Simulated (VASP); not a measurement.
# MgAlH5 (C222_1) in VASP: electric field gradients with r2SCAN

Aim: the electric field gradients of MgAlH5 with r2SCAN.

Everything below comes from runs of VASP 6.6.1. Logs are shortened: lines on timing, memory, paths and dates and some standing lists are left out, and cuts for length are marked.

### 1 The cell of the first run

It takes space group C222_1 (No. 20, orthorhombic). The conventional cell has a = 4.508 Å, b = 13.012 Å, c = 4.273 Å, α = 90.00°, β = 90.00°, γ = 90.00°. Within 2.5 Å of Mg (site symmetry 2) lie 6 H at 1.86 to 2.02 Å. Within 2.2 Å of Al (site symmetry 2) lie 6 H at 1.68 to 1.79 Å. H (site symmetry 1) has 1 Al at 1.68 Å and 1 Mg at 1.86 Å within 2.2 Å. Within 2.4 Å of H (site symmetry 1) lie 1 Al at 1.79 Å and 2 Mg at 1.97 to 2.02 Å and 1 H at 2.35 Å. Within 2.3 Å of H (site symmetry 2) lie 2 Al at 1.76 Å.

### 2 Electric field gradients, r2SCAN

The input, POSCAR:

```
MgAlH5
1.0
    2.2538690000     -6.5059840000      0.0000000000
    2.2538690000      6.5059840000      0.0000000000
    0.0000000000      0.0000000000      4.2731910000
Mg Al H
2 2 10
Direct
    0.6792610000      0.3207390000      0.7500000000
    0.3207390000      0.6792610000      0.2500000000
    0.0909170000      0.9090830000      0.2500000000
    0.9090830000      0.0909170000      0.7500000000
    0.2170270000      0.4012100000      0.5296030000
    0.5987900000      0.7829730000      0.9703970000
    0.7829730000      0.5987900000      0.0296030000
    0.4012100000      0.2170270000      0.4703970000
    0.9608010000      0.3501700000      0.9705180000
    0.6498300000      0.0391990000      0.5294820000
    0.0391990000      0.6498300000      0.4705180000
    0.3501700000      0.9608010000      0.0294820000
    0.1644240000      0.1644240000      0.0000000000
    0.8355760000      0.8355760000      0.5000000000
```

The input, INCAR.step1:

```
SYSTEM = MgAlH5
PREC = Accurate ; ENCUT = 520
ISMEAR = -1 ; SIGMA = 0.02
LREAL = .False. ; LASPH = .True.
NELM = 100 ; NBANDS = 23
GGA = PE ; ALGO = Normal
EDIFF = 1E-4 ; LWAVE = .True.
LCHARG = .False.
```

The input, INCAR.step2:

```
SYSTEM = MgAlH5
PREC = Accurate ; ENCUT = 520
EDIFF = 1E-8 ; ISMEAR = -1
SIGMA = 0.02 ; LREAL = .False.
LASPH = .True. ; NELM = 100
ALGO = Normal ; ISIF = 2
LWAVE = .False. ; LCHARG = .False.
METAGGA = R2SCAN ; LMIXTAU = .True.
LEFG = .True. ; NBANDS = 23
ISTART = 1
```

The input, KPOINTS:

```
Automatic mesh
0
Gamma
  7 7 7
  0 0 0
```

Potentials or basis: VASP PAW PBE potentials, release 64 (Mg, Al, H).

The run is started by

```bash
> cat potpaw_PBE.64/Mg/POTCAR potpaw_PBE.64/Al/POTCAR potpaw_PBE.64/H/POTCAR > POTCAR
> cp INCAR.step1 INCAR
> mpirun -np 1 vasp_std > vasp.out
> cp INCAR.step2 INCAR
> mpirun -np 1 vasp_std > vasp.out
```

OUTCAR:

```text
SYSTEM = MgAlH5
   PREC = Accurate
   ENCUT = 520
   EDIFF = 1E-8
   ISMEAR = -1
   LREAL = .False.
   LASPH = .True.
   NELM = 100
   ISIF = 2
   METAGGA = R2SCAN
   ISTART = 1

 ion  position               nearest neighbor table
   1  0.679  0.321  0.750-   7 1.86   8 1.86  12 1.97  11 1.97  10 2.02   9 2.02   4 2.99   3 3.31
                             3 3.31   3 3.31   3 3.31   2 3.61   2 3.61   2 3.61   2 3.61
   2  0.321  0.679  0.250-   5 1.86   6 1.86   9 1.97  10 1.97  11 2.02  12 2.02   3 2.99   4 3.31
                             4 3.31   4 3.31   4 3.31   1 3.61   1 3.61   1 3.61   1 3.61
   3  0.091  0.909  0.250-   7 1.68   8 1.68  13 1.76  14 1.76  12 1.79  11 1.79   2 2.99   4 3.19
                             4 3.19   1 3.31   1 3.31   1 3.31   1 3.31
   4  0.909  0.091  0.750-   5 1.68   6 1.68  13 1.76  14 1.76   9 1.79  10 1.79   1 2.99   3 3.19
                             3 3.19   2 3.31   2 3.31   2 3.31   2 3.31
   5  0.217  0.401  0.530-   4 1.68   2 1.86
   6  0.599  0.783  0.970-   4 1.68   2 1.86
   7  0.783  0.599  0.030-   3 1.68   1 1.86
   8  0.401  0.217  0.470-   3 1.68   1 1.86
   9  0.961  0.350  0.971-   4 1.79   2 1.97   1 2.02
  10  0.650  0.039  0.529-   4 1.79   2 1.97   1 2.02
  11  0.039  0.650  0.471-   3 1.79   1 1.97   2 2.02
  12  0.350  0.961  0.029-   3 1.79   1 1.97   2 2.02
  13  0.164  0.164  0.000-   3 1.76   4 1.76
  14  0.836  0.836  0.500-   3 1.76   4 1.76

  LATTYP: Found a base centered orthorhombic cell.
 ALAT       =     4.5077380000
 B/A-ratio  =     2.8865848015
 C/A-ratio  =     0.9479679165

  Lattice vectors:

 A1 = (   2.2538690000,  -6.5059840000,   0.0000000000)
 A2 = (   2.2538690000,   6.5059840000,   0.0000000000)
 A3 = (   0.0000000000,   0.0000000000,   4.2731910000)

Analysis of symmetry for initial positions (statically):
=====================================================================
 Subroutine PRICEL returns:
 Original cell was already a primitive cell.

 Routine SETGRP: Setting up the symmetry group for a
 base centered orthorhombic supercell.

 Subroutine GETGRP returns: Found  4 space group operations
 (whereof  2 operations were pure point group operations)
 out of a pool of  8 trial point group operations.

The static configuration has the point symmetry C_2 .
 The point group associated with its full space group is D_2 .

Analysis of symmetry for dynamics (positions and initial velocities):
[... 816 lines left out ...]
      2.25387     -2.33254      3.20489         0.000000     -0.015466      0.000000
      2.25387      2.33254      1.06830         0.000000      0.015466      0.000000
      2.25387      5.32297      1.06830         0.000000     -0.037421      0.000000
      2.25387     -5.32297      3.20489         0.000000      0.037421      0.000000
      1.39343      1.19829      2.26309        -0.112525      0.077649      0.001300
      3.11431      1.19829      4.14669         0.112525      0.077649     -0.001300
      3.11431     -1.19829      0.12650         0.112525     -0.077649      0.001300
      1.39343     -1.19829      2.01010        -0.112525     -0.077649     -0.001300
      2.95476     -3.97276      4.14721        -0.027459     -0.024982     -0.028610
      1.55298     -3.97276      2.26258         0.027459     -0.024982      0.028610
      1.55298      3.97276      2.01061         0.027459      0.024982     -0.028610
      2.95476      3.97276      0.12598        -0.027459      0.024982      0.028610
      0.74118      0.00000      0.00000        -0.147547     -0.000000      0.000000
      3.76656      0.00000      2.13660         0.147547     -0.000000      0.000000
 -----------------------------------------------------------------------------------
    total drift:                               -0.000000     -0.000000      0.000000

  FREE ENERGIE OF THE ION-ELECTRON SYSTEM (eV)
  ---------------------------------------------------
  free  energy   TOTEN  =       -58.3612238309 eV

  energy  without entropy=      -58.3612238309  energy(sigma->0) =      -58.36122383

 Electric field gradients (V/A^2)
---------------------------------------------------------------------
 ion       V_xx      V_yy      V_zz      V_xy      V_xz      V_yz
---------------------------------------------------------------------
   1       1.713     1.100    -2.813    -0.000    -5.337     0.000
   2       1.713     1.100    -2.813     0.000     5.337    -0.000
   3     -12.499    11.900     0.599    -0.000   -18.086     0.000
   4     -12.499    11.900     0.599    -0.000    18.086    -0.000
   5       3.424    -3.998     0.574     2.643    -7.910    -2.887
   6       3.424    -3.998     0.574    -2.643    -7.910     2.887
   7       3.424    -3.998     0.574     2.643     7.910     2.887
   8       3.424    -3.998     0.574    -2.643     7.910    -2.887
   9      -0.980     1.942    -0.962     0.998     4.884     1.436
  10      -0.980     1.942    -0.962    -0.998     4.884    -1.436
  11      -0.980     1.942    -0.962     0.998    -4.884    -1.436
  12      -0.980     1.942    -0.962    -0.998    -4.884     1.436
  13      -3.816     2.832     0.984     0.000    -0.000    -7.926
  14      -3.816     2.832     0.984     0.000    -0.000     7.926
---------------------------------------------------------------------

 Electric field gradients after diagonalization (V/A^2)
 (convention: |V_zz| > |V_xx| > |V_yy|)
----------------------------------------------------------------------
 ion       V_xx      V_yy      V_zz     asymmetry (V_yy - V_xx)/ V_zz
----------------------------------------------------------------------
   1       5.247     1.100    -6.347       0.653
   2       5.247     1.100    -6.347       0.653
   3      13.285    11.900   -25.185       0.055
   4      13.285    11.900   -25.185       0.055
   5      -6.243    -4.796    11.039       0.131
   6      -6.243    -4.796    11.039       0.131
   7      -6.243    -4.796    11.039       0.131
   8      -6.243    -4.796    11.039       0.131
   9       4.913     0.954    -5.867       0.675
  10       4.913     0.954    -5.867       0.675
  11       4.913     0.954    -5.867       0.675
  12       4.913     0.954    -5.867       0.675
  13      -6.072    -3.816     9.888       0.228
  14      -6.072    -3.816     9.888       0.228
----------------------------------------------------------------------

           NMR quadrupolar parameters

 Cq : quadrupolar parameter    Cq=e*Q*V_zz/h
 eta: asymmetry parameters     (V_yy - V_xx)/ V_zz
 Q  : nuclear electric quadrupole moment in mb (millibarn)
----------------------------------------------------------------------
 ion       Cq(MHz)       eta       Q (mb)
----------------------------------------------------------------------
   1      -0.015       0.653       1.000
   2      -0.015       0.653       1.000
   3      -0.061       0.055       1.000
   4      -0.061       0.055       1.000
   5       0.027       0.131       1.000
   6       0.027       0.131       1.000
   7       0.027       0.131       1.000
   8       0.027       0.131       1.000
   9      -0.014       0.675       1.000
  10      -0.014       0.675       1.000
  11      -0.014       0.675       1.000
  12      -0.014       0.675       1.000
  13       0.024       0.228       1.000
  14       0.024       0.228       1.000
----------------------------------------------------------------------
```

OUTCAR.step1:

```text
SYSTEM = MgAlH5
   PREC = Accurate
   ENCUT = 520
   ISMEAR = -1
   LREAL = .False.
   LASPH = .True.
[... 878 lines left out ...]
      2.95476      3.97276      0.12598        -0.011401     -0.024803     -0.013641
      0.74118      0.00000      0.00000        -0.045673      0.000000     -0.000000
      3.76656      0.00000      2.13660         0.045673      0.000000     -0.000000
 -----------------------------------------------------------------------------------
    total drift:                               -0.000000     -0.000000      0.000000

  FREE ENERGIE OF THE ION-ELECTRON SYSTEM (eV)
  ---------------------------------------------------
  free  energy   TOTEN  =       -45.3879351064 eV

  energy  without entropy=      -45.3879351064  energy(sigma->0) =      -45.38793511
```

OSZICAR.step1:

```text
N       E                     dE             d eps       ncg     rms          rms(c)
DAV:   1     0.426446306854E+01    0.42645E+01   -0.71117E+03  2944   0.691E+02
DAV:   2    -0.455527857798E+02   -0.49817E+02   -0.47915E+02  3594   0.108E+02
DAV:   3    -0.481478170835E+02   -0.25950E+01   -0.25850E+01  3826   0.236E+01
DAV:   4    -0.481675563029E+02   -0.19739E-01   -0.19737E-01  3410   0.231E+00
DAV:   5    -0.481680273278E+02   -0.47102E-03   -0.47102E-03  3864   0.361E-01    0.103E+01
DAV:   6    -0.461306688517E+02    0.20374E+01   -0.95911E-01  3553   0.410E+00    0.548E+00
DAV:   7    -0.453694321185E+02    0.76124E+00   -0.16594E+00  3658   0.561E+00    0.749E-01
DAV:   8    -0.453882794724E+02   -0.18847E-01   -0.71031E-02  3315   0.125E+00    0.246E-01
DAV:   9    -0.453878360086E+02    0.44346E-03   -0.60425E-03  3735   0.378E-01    0.666E-02
DAV:  10    -0.453879351064E+02   -0.99098E-04   -0.35201E-04  3560   0.986E-02
   1 F= -.45387935E+02 E0= -.45387935E+02  d E =-.389076E-11
```

It took 21 min on 1 thread of Intel Xeon Platinum 8488C (Sapphire Rapids), shared host; peak memory 0.44 GiB.

What came out:

```yaml
Free_energy: -58.3612 eV
Pressure: -1.5 GPa
Largest_force: 0.148 eV/Å
Band_gap_on_the_k_mesh: 3.83 eV, indirect (least direct gap 4.05 eV)
```

Forces in eV/Å, atoms in the order of the input:
```
Mg   0.000 -0.015  0.000
Mg   0.000  0.015  0.000
Al   0.000 -0.037  0.000
Al   0.000  0.037  0.000
H   -0.113  0.078  0.001
H    0.113  0.078 -0.001
H    0.113 -0.078  0.001
H   -0.113 -0.078 -0.001
H   -0.027 -0.025 -0.029
H    0.027 -0.025  0.029
H    0.027  0.025 -0.029
H   -0.027  0.025  0.029
H   -0.148  0.000  0.000
H    0.148  0.000  0.000
```

Levels at points of the mesh, in eV from the valence-band top:
```tsv
k point	band 6	band 7	band 8	band 9	band 10	band 11	band 12	band 13	band 14	band 15
(0.00, 0.00, 0.00)	-2.01	-0.75	-0.71	-0.49	-0.25	3.83	5.26	5.95	6.67	7.35
```

Electric field gradients, principal values (V/Å²):
```
atom   least  middle  greatest (by size)
1 Mg   1.100   5.247              -6.347
2 Mg   1.100   5.247              -6.347
3 Al  11.900  13.285             -25.185
4 Al  11.900  13.285             -25.185
 5 H  -4.796  -6.243              11.039
 6 H  -4.796  -6.243              11.039
 7 H  -4.796  -6.243              11.039
 8 H  -4.796  -6.243              11.039
 9 H   0.954   4.913              -5.867
10 H   0.954   4.913              -5.867
11 H   0.954   4.913              -5.867
12 H   0.954   4.913              -5.867
13 H  -3.816  -6.072               9.888
14 H  -3.816  -6.072               9.888
```

Caveat: without QUAD_EFG the Cq values of the log hold for a quadrupole moment of 1 mb, not for the nuclei; the PAW data sets were made with another functional, which shifts forces and pressure a little.
